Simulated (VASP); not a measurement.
# ScIn3 (R-3m) in VASP: electric field gradients with PBEsol

Aim: the electric field gradients of ScIn3 with PBEsol.

Program: VASP 6.6.1. These are calculated values, not measurements. Logs are shortened: lines on timing, memory, paths and dates and some standing lists are left out, and cuts for length are marked.

## Step 1: The cell of the first run

The structure is trigonal, space group R-3m (No. 166). The conventional cell has a = 6.370 Å, b = 6.370 Å, c = 7.570 Å, α = 90.00°, β = 90.00°, γ = 120.00°. Sc (site symmetry -3m) has 12 In at 3.12 to 3.19 Å within 4.1 Å. Within 4.1 Å of In (site symmetry 2/m) lie 4 Sc at 3.12 to 3.19 Å and 8 In at 3.12 to 3.19 Å.

## Step 2: Electric field gradients, PBEsol (equal xy, yz and zx shear strains of -2 %)

The input, INCAR:

```
PREC     = Accurate       # precision mode
ENCUT    = 520            # plane-wave cutoff, eV
EDIFF    = 1E-8           # SCF threshold, eV
ISMEAR   = -1             # smearing method
SIGMA    = 0.08           # smearing width, eV
LREAL    = False          # projectors in reciprocal space
LASPH    = True           # aspherical terms in the spheres
NELM     = 80             # most SCF steps
ALGO     = Normal         # electronic algorithm
ISIF     = 2              # what is computed and relaxed
LWAVE    = False          # write WAVECAR
LCHARG   = False          # write CHGCAR
GGA      = PS             # functional
LEFG     = True         
NBANDS   = 33             # bands
```

The input, KPOINTS:

```
regular mesh
0
Gamma
  8 8 8
```

The input, POSCAR:

```
ScIn3
1.0
    4.4600000000     -0.0446000000     -0.0446000000
   -0.0446000000      4.4600000000     -0.0446000000
   -0.0446000000     -0.0446000000      4.4600000000
Sc In
1 3
Direct
    0.0000000000      0.0000000000      0.0000000000
    0.0000000000      0.5000000000      0.5000000000
    0.5000000000      0.0000000000      0.5000000000
    0.5000000000      0.5000000000      0.0000000000
```

Potentials or basis: VASP PAW PBE potentials, release 64 (Sc_sv, In_d).

Run with:

```
$ cat potpaw_PBE.64/Sc_sv/POTCAR potpaw_PBE.64/In_d/POTCAR > POTCAR
$ mpirun -np 1 vasp_std > vasp.out
```

OUTCAR:

```text
PREC = Accurate
   ENCUT = 520
   EDIFF = 1E-8
   ISMEAR = -1
   LREAL = False
   LASPH = True
   NELM = 80
   ISIF = 2
   GGA = PS

 ion  position               nearest neighbor table
   1  0.000  0.000  0.000-   2 3.12   3 3.12   2 3.12   3 3.12   4 3.12   4 3.12   4 3.19   2 3.19
                             3 3.19   4 3.19   3 3.19   2 3.19
   2  0.000  0.500  0.500-   1 3.12   4 3.12   1 3.12   4 3.12   3 3.12   3 3.12   3 3.19   1 3.19
                             3 3.19   4 3.19   4 3.19   1 3.19
   3  0.500  0.000  0.500-   1 3.12   4 3.12   4 3.12   1 3.12   2 3.12   2 3.12   4 3.19   1 3.19
                             1 3.19   2 3.19   4 3.19   2 3.19
   4  0.500  0.500  0.000-   2 3.12   3 3.12   3 3.12   2 3.12   1 3.12   1 3.12   3 3.19   2 3.19
                             1 3.19   2 3.19   3 3.19   1 3.19

  LATTYP: Found a trigonal (rhomboedric) cell.
 ALAT       =     4.4604459777
 COS(alpha) =    -0.0198960208

  Lattice vectors:

 A1 = (   4.4600000000,  -0.0446000000,  -0.0446000000)
 A2 = (  -0.0446000000,   4.4600000000,  -0.0446000000)
 A3 = (  -0.0446000000,  -0.0446000000,   4.4600000000)

Analysis of symmetry for initial positions (statically):
=====================================================================
 Subroutine PRICEL returns:
 Original cell was already a primitive cell.

 Routine SETGRP: Setting up the symmetry group for a
 trigonal (rhombohedral) supercell.

 Subroutine GETGRP returns: Found 12 space group operations
 (whereof 12 operations were pure point group operations)
 out of a pool of 12 trial point group operations.

The static configuration has the point symmetry D_3d.

Analysis of symmetry for dynamics (positions and initial velocities):
=====================================================================
 Subroutine PRICEL returns:
 Original cell was already a primitive cell.

 Routine SETGRP: Setting up the symmetry group for a
 trigonal (rhombohedral) supercell.

 Subroutine GETGRP returns: Found 12 space group operations
 (whereof 12 operations were pure point group operations)
 out of a pool of 12 trial point group operations.

The dynamic configuration has the point symmetry D_3d.

 Subroutine INISYM returns: Found 12 space group operations
 (whereof 12 operations are pure point group operations),
 and found     1 'primitive' translations

----------------------------------------------------------------------------------------

                                     Primitive cell

  volume of cell :      88.6897

  direct lattice vectors                    reciprocal lattice vectors
     4.460000000 -0.044600000 -0.044600000     0.224260552  0.002265258  0.002265258
    -0.044600000  4.460000000 -0.044600000     0.002265258  0.224260552  0.002265258
    -0.044600000 -0.044600000  4.460000000     0.002265258  0.002265258  0.224260552

  length of vectors
     4.460445978  4.460445978  4.460445978     0.224283432  0.224283432  0.224283432

  position of ions in fractional coordinates (direct lattice)
     0.000000000  0.000000000  0.000000000
     0.000000000  0.500000000  0.500000000
     0.500000000  0.000000000  0.500000000
     0.500000000  0.500000000  0.000000000

  ion indices of the primitive-cell ions
   primitive index   ion index
                 1           1
                 2           2
                 3           3
                 4           4

----------------------------------------------------------------------------------------

 KPOINTS: regular mesh

Automatic generation of k-mesh.
 Grid dimensions read from file:
 generate k-points for:    8    8    8

 Generating k-lattice:

  Cartesian coordinates                     Fractional coordinates (reciprocal lattice)
     0.028032569  0.000283157  0.000283157     0.125000000  0.000000000  0.000000000
     0.000283157  0.028032569  0.000283157     0.000000000  0.125000000  0.000000000
     0.000283157  0.000283157  0.028032569     0.000000000  0.000000000  0.125000000

  Length of vectors
[... 39 lines left out ...]
   total plane-waves  NPLWV =  46656
   dimension x,y,z NGX =    36 NGY =   36 NGZ =   36
   dimension x,y,z NGXF=    72 NGYF=   72 NGZF=   72
   ions per type =               1   3
   NGX,Y,Z   is equivalent  to a cutoff of  13.42, 13.42, 13.42 a.u.
   NGXF,Y,Z  is equivalent  to a cutoff of  26.84, 26.84, 26.84 a.u.
 SYSTEM =  unknown system
   PREC   = accura    normal or accurate (medium, high low for compatibility)
   ISTART =      0    job   : 0-new  1-cont  2-samecut
   ICHARG =      2    charge: 1-file 2-atom 10-const
   ISPIN  =      1    spin polarized calculation?
   LNONCOLLINEAR =      F non collinear calculations
   LSORBIT =      F    spin-orbit coupling
   LASPH  =      T    aspherical Exc in radial PAW
   ENCUT  =  520.0 eV  38.22 Ry    6.18 a.u.   8.29  8.29  8.29*2*pi/ulx,y,z
   NELM   =     80;   NELMIN=  2; NELMDL= -5     # of ELM steps
   EDIFF  = 0.1E-07   stopping-criterion for ELM
   LREAL  =      F    real-space projection
   EDIFFG = 0.1E-06   stopping-criterion for IOM
   NSW    =      0    number of steps for IOM
   IBRION =     -1    ionic relax: 0-MD 1-quasi-New 2-CG
   NFREE  =      0    steps in history (QN), initial steepest desc. (CG)
   ISIF   =      2    stress and relaxation
   ISYM   =      2    0-nonsym 1-usesym 2-fastsym
   POTIM  = 0.5000    time-step for ionic-motion
   TEBEG  =    0.0;   TEEND  =   0.0 temperature during run
   PSTRESS=    0.0 pullay stress
   NELECT =      50.0000    total number of electrons
   NUPDOWN=      -1.0000    fix difference up-down
   EMIN   =  10.00;   EMAX   =-10.00  energy-range for DOS
   EFERMI =   0.00;   METHOD = LEGACY
   ISMEAR =    -1;   SIGMA  =   0.08  broadening in eV -4-tet -1-fermi 0-gaus
   EFERMI_NEDOS =   21; number of points for ismear=-14 and -15
   IALGO  =     38    algorithm
   IMIX   =      4    mixing-type and parameters
     AMIX     =   0.40;   BMIX     =  1.00
     AMIX_MAG =   1.60;   BMIX_MAG =  1.00
  volume/ion in A,a.u.               =      22.17       149.63
  Fermi-wavevector in a.u.,A,eV,Ry     =   1.352406  2.555676 24.885076  1.829002
  Thomas-Fermi vector in A             =   2.479747
   LORBIT       =      0    0 simple, 1 ext, 2 COOP (PROOUT), +10 PAW based schemes
   GGA     = PS    functional components
   LHFCALC =     F    Hartree Fock is set to
   AEXX    =    0.0000 exact exchange contribution
   IVDW    =     0    specifies the selected vdW correction
   LEPSILON=     F    determine dielectric tensor
   LRPA    =     F    only Hartree local field effects (RPA)
 non-spin polarized calculation
  energy-cutoff  :      520.00
  volume of cell :       88.69
 maximum number of plane-waves:      2421
 NGX is ok and might be reduce to    36
   NGX = 17   NGY = 17   NGZ = 17

 number of electron      50.0000019 magnetization

 Free energy of the ion-electron system (eV)
  ---------------------------------------------------
  ext. energy  EPLUGINS =         0.00000000
  ---------------------------------------------------
  free energy    TOTEN  =       -17.05482599 eV

  energy without entropy =      -17.01729272  energy(sigma->0) =      -17.03605935

 E-fermi :   8.1991     XC(G=0): -11.0193

 val. band max:        8.1432409706   @ k =   0.3750  -0.0000  -0.0000
 cond. band min:       8.2098886313   @ k =  -0.2500   0.5000   0.2500
 fundamental gap:      0.0666476607
 Fermi energy:         8.1990674385

 k-point     1 :       0.0000    0.0000    0.0000
  band No.  band energies     occupation
      1     -41.4489      2.00000
      2     -20.2004      2.00000
      3     -20.2004      2.00000
      4     -20.1747      2.00000
      5      -6.8021      2.00000
      6      -6.7826      2.00000
[... 853 lines left out ...]
     32      12.1902      0.00000
     33      13.0580      0.00000

 [... further k-points ...]
[... 5 lines left out ...]
  --------------------------------------------------------------------------------------
  -------------------------------------------------------------------------------------
  Total       -0.1161555     -0.1161555     -0.1161555      0.3252421      0.3252421      0.3252421
  in kB       -2.0983460     -2.0983460     -2.0983460      5.8754877      5.8754877      5.8754877
  external PRESSURE =      -2.0983460 kB  Pullay stress =       0.0000000 kB

 VOLUME and BASIS-vectors are now :
 -----------------------------------------------------------------------------
  energy-cutoff  :      520.00
  volume of cell :       88.69
      direct lattice vectors                 reciprocal lattice vectors
     4.460000000 -0.044600000 -0.044600000     0.224260552  0.002265258  0.002265258
    -0.044600000  4.460000000 -0.044600000     0.002265258  0.224260552  0.002265258
    -0.044600000 -0.044600000  4.460000000     0.002265258  0.002265258  0.224260552

 POSITION                                       TOTAL-FORCE (eV/Angst)
 -----------------------------------------------------------------------------------
      0.00000      0.00000      0.00000        -0.000000     -0.000000      0.000000
     -0.04460      2.20770      2.20770         0.000000     -0.000000      0.000000
      2.20770     -0.04460      2.20770         0.000000     -0.000000     -0.000000
      2.20770      2.20770     -0.04460         0.000000      0.000000      0.000000
 -----------------------------------------------------------------------------------
    total drift:                                0.000000      0.000000      0.000000

  FREE ENERGIE OF THE ION-ELECTRON SYSTEM (eV)
  ---------------------------------------------------
  free  energy   TOTEN  =       -17.0548259899 eV

  energy  without entropy=      -17.0172927188  energy(sigma->0) =      -17.03605935

 Electric field gradients (V/A^2)
---------------------------------------------------------------------
 ion       V_xx      V_yy      V_zz      V_xy      V_xz      V_yz
---------------------------------------------------------------------
   1      -0.000    -0.000    -0.000    -3.453    -3.453    -3.453
   2      95.395   -47.697   -47.697    -4.640    -4.640   -11.357
   3     -47.697    95.395   -47.697    -4.640   -11.357    -4.640
   4     -47.697   -47.697    95.395   -11.357    -4.640    -4.640
---------------------------------------------------------------------

 Electric field gradients after diagonalization (V/A^2)
 (convention: |V_zz| > |V_xx| > |V_yy|)
----------------------------------------------------------------------
 ion       V_xx      V_yy      V_zz     asymmetry (V_yy - V_xx)/ V_zz
----------------------------------------------------------------------
   1       3.453     3.453    -6.905       0.000
   2     -59.333   -36.340    95.673       0.240
   3     -59.333   -36.340    95.673       0.240
   4     -59.333   -36.340    95.673       0.240
----------------------------------------------------------------------

           NMR quadrupolar parameters

 Cq : quadrupolar parameter    Cq=e*Q*V_zz/h
 eta: asymmetry parameters     (V_yy - V_xx)/ V_zz
 Q  : nuclear electric quadrupole moment in mb (millibarn)
----------------------------------------------------------------------
 ion       Cq(MHz)       eta       Q (mb)
----------------------------------------------------------------------
   1      -0.017       0.000       1.000
   2       0.231       0.240       1.000
   3       0.231       0.240       1.000
   4       0.231       0.240       1.000
----------------------------------------------------------------------
```

Wall time 5.8 min (1 thread of Intel Xeon 8259CL, shared host); peak memory 0.31 GiB.

Results:

```
Free energy                             : -17.0548 eV
Pressure                                : -0.2 GPa
Band gap on the k mesh                  : zero (bands 25 and 26 overlap by 3.15 eV)
Largest electric field gradient by atom : Sc -6.9; In +95.7 V/Å²
```

Stress tensor (GPa, compression positive):
```
-0.21  0.59  0.59
 0.59 -0.21  0.59
 0.59  0.59 -0.21
```

Levels at points of the mesh, in eV from the Fermi level:
```
           k point  band 21  band 22  band 23  band 24  band 25  band 26  band 27  band 28  band 29  band 30
(0.00, 0.00, 0.00)    -2.58    -2.58    -2.01    -2.01    -1.89     1.37     1.37     1.37     2.47     2.87
(0.50, 0.00, 0.00)    -7.39    -1.49    -1.40    -1.01    -0.93     1.22     1.23     1.29     1.38     2.37
(0.50, 0.50, 0.00)    -6.02    -5.80    -4.08    -0.42    -0.34     1.13     1.57     1.63     2.01     2.88
(0.50, 0.50, 0.50)    -5.01    -4.66    -4.18    -3.07    -3.07    -2.86     1.34     1.87     1.87     2.78
```

Electric field gradients, principal values (V/Å²):
```tsv
atom	least	middle	greatest (by size)
1 Sc	3.453	3.453	-6.905
2 In	-36.340	-59.333	95.673
3 In	-36.340	-59.333	95.673
4 In	-36.340	-59.333	95.673
```

Caveat: the cell differs from its parent crystal (equal xy, yz and zx shear strains of -2 %); without QUAD_EFG the Cq values of the log hold for a quadrupole moment of 1 mb, not for the nuclei; the PAW data sets were made with another functional, which shifts forces and pressure a little; spin-orbit coupling is left out, which moves the levels of the heavy elements.

The gap in the log of VASP goes by the Fermi energy; the results here count the filled bands.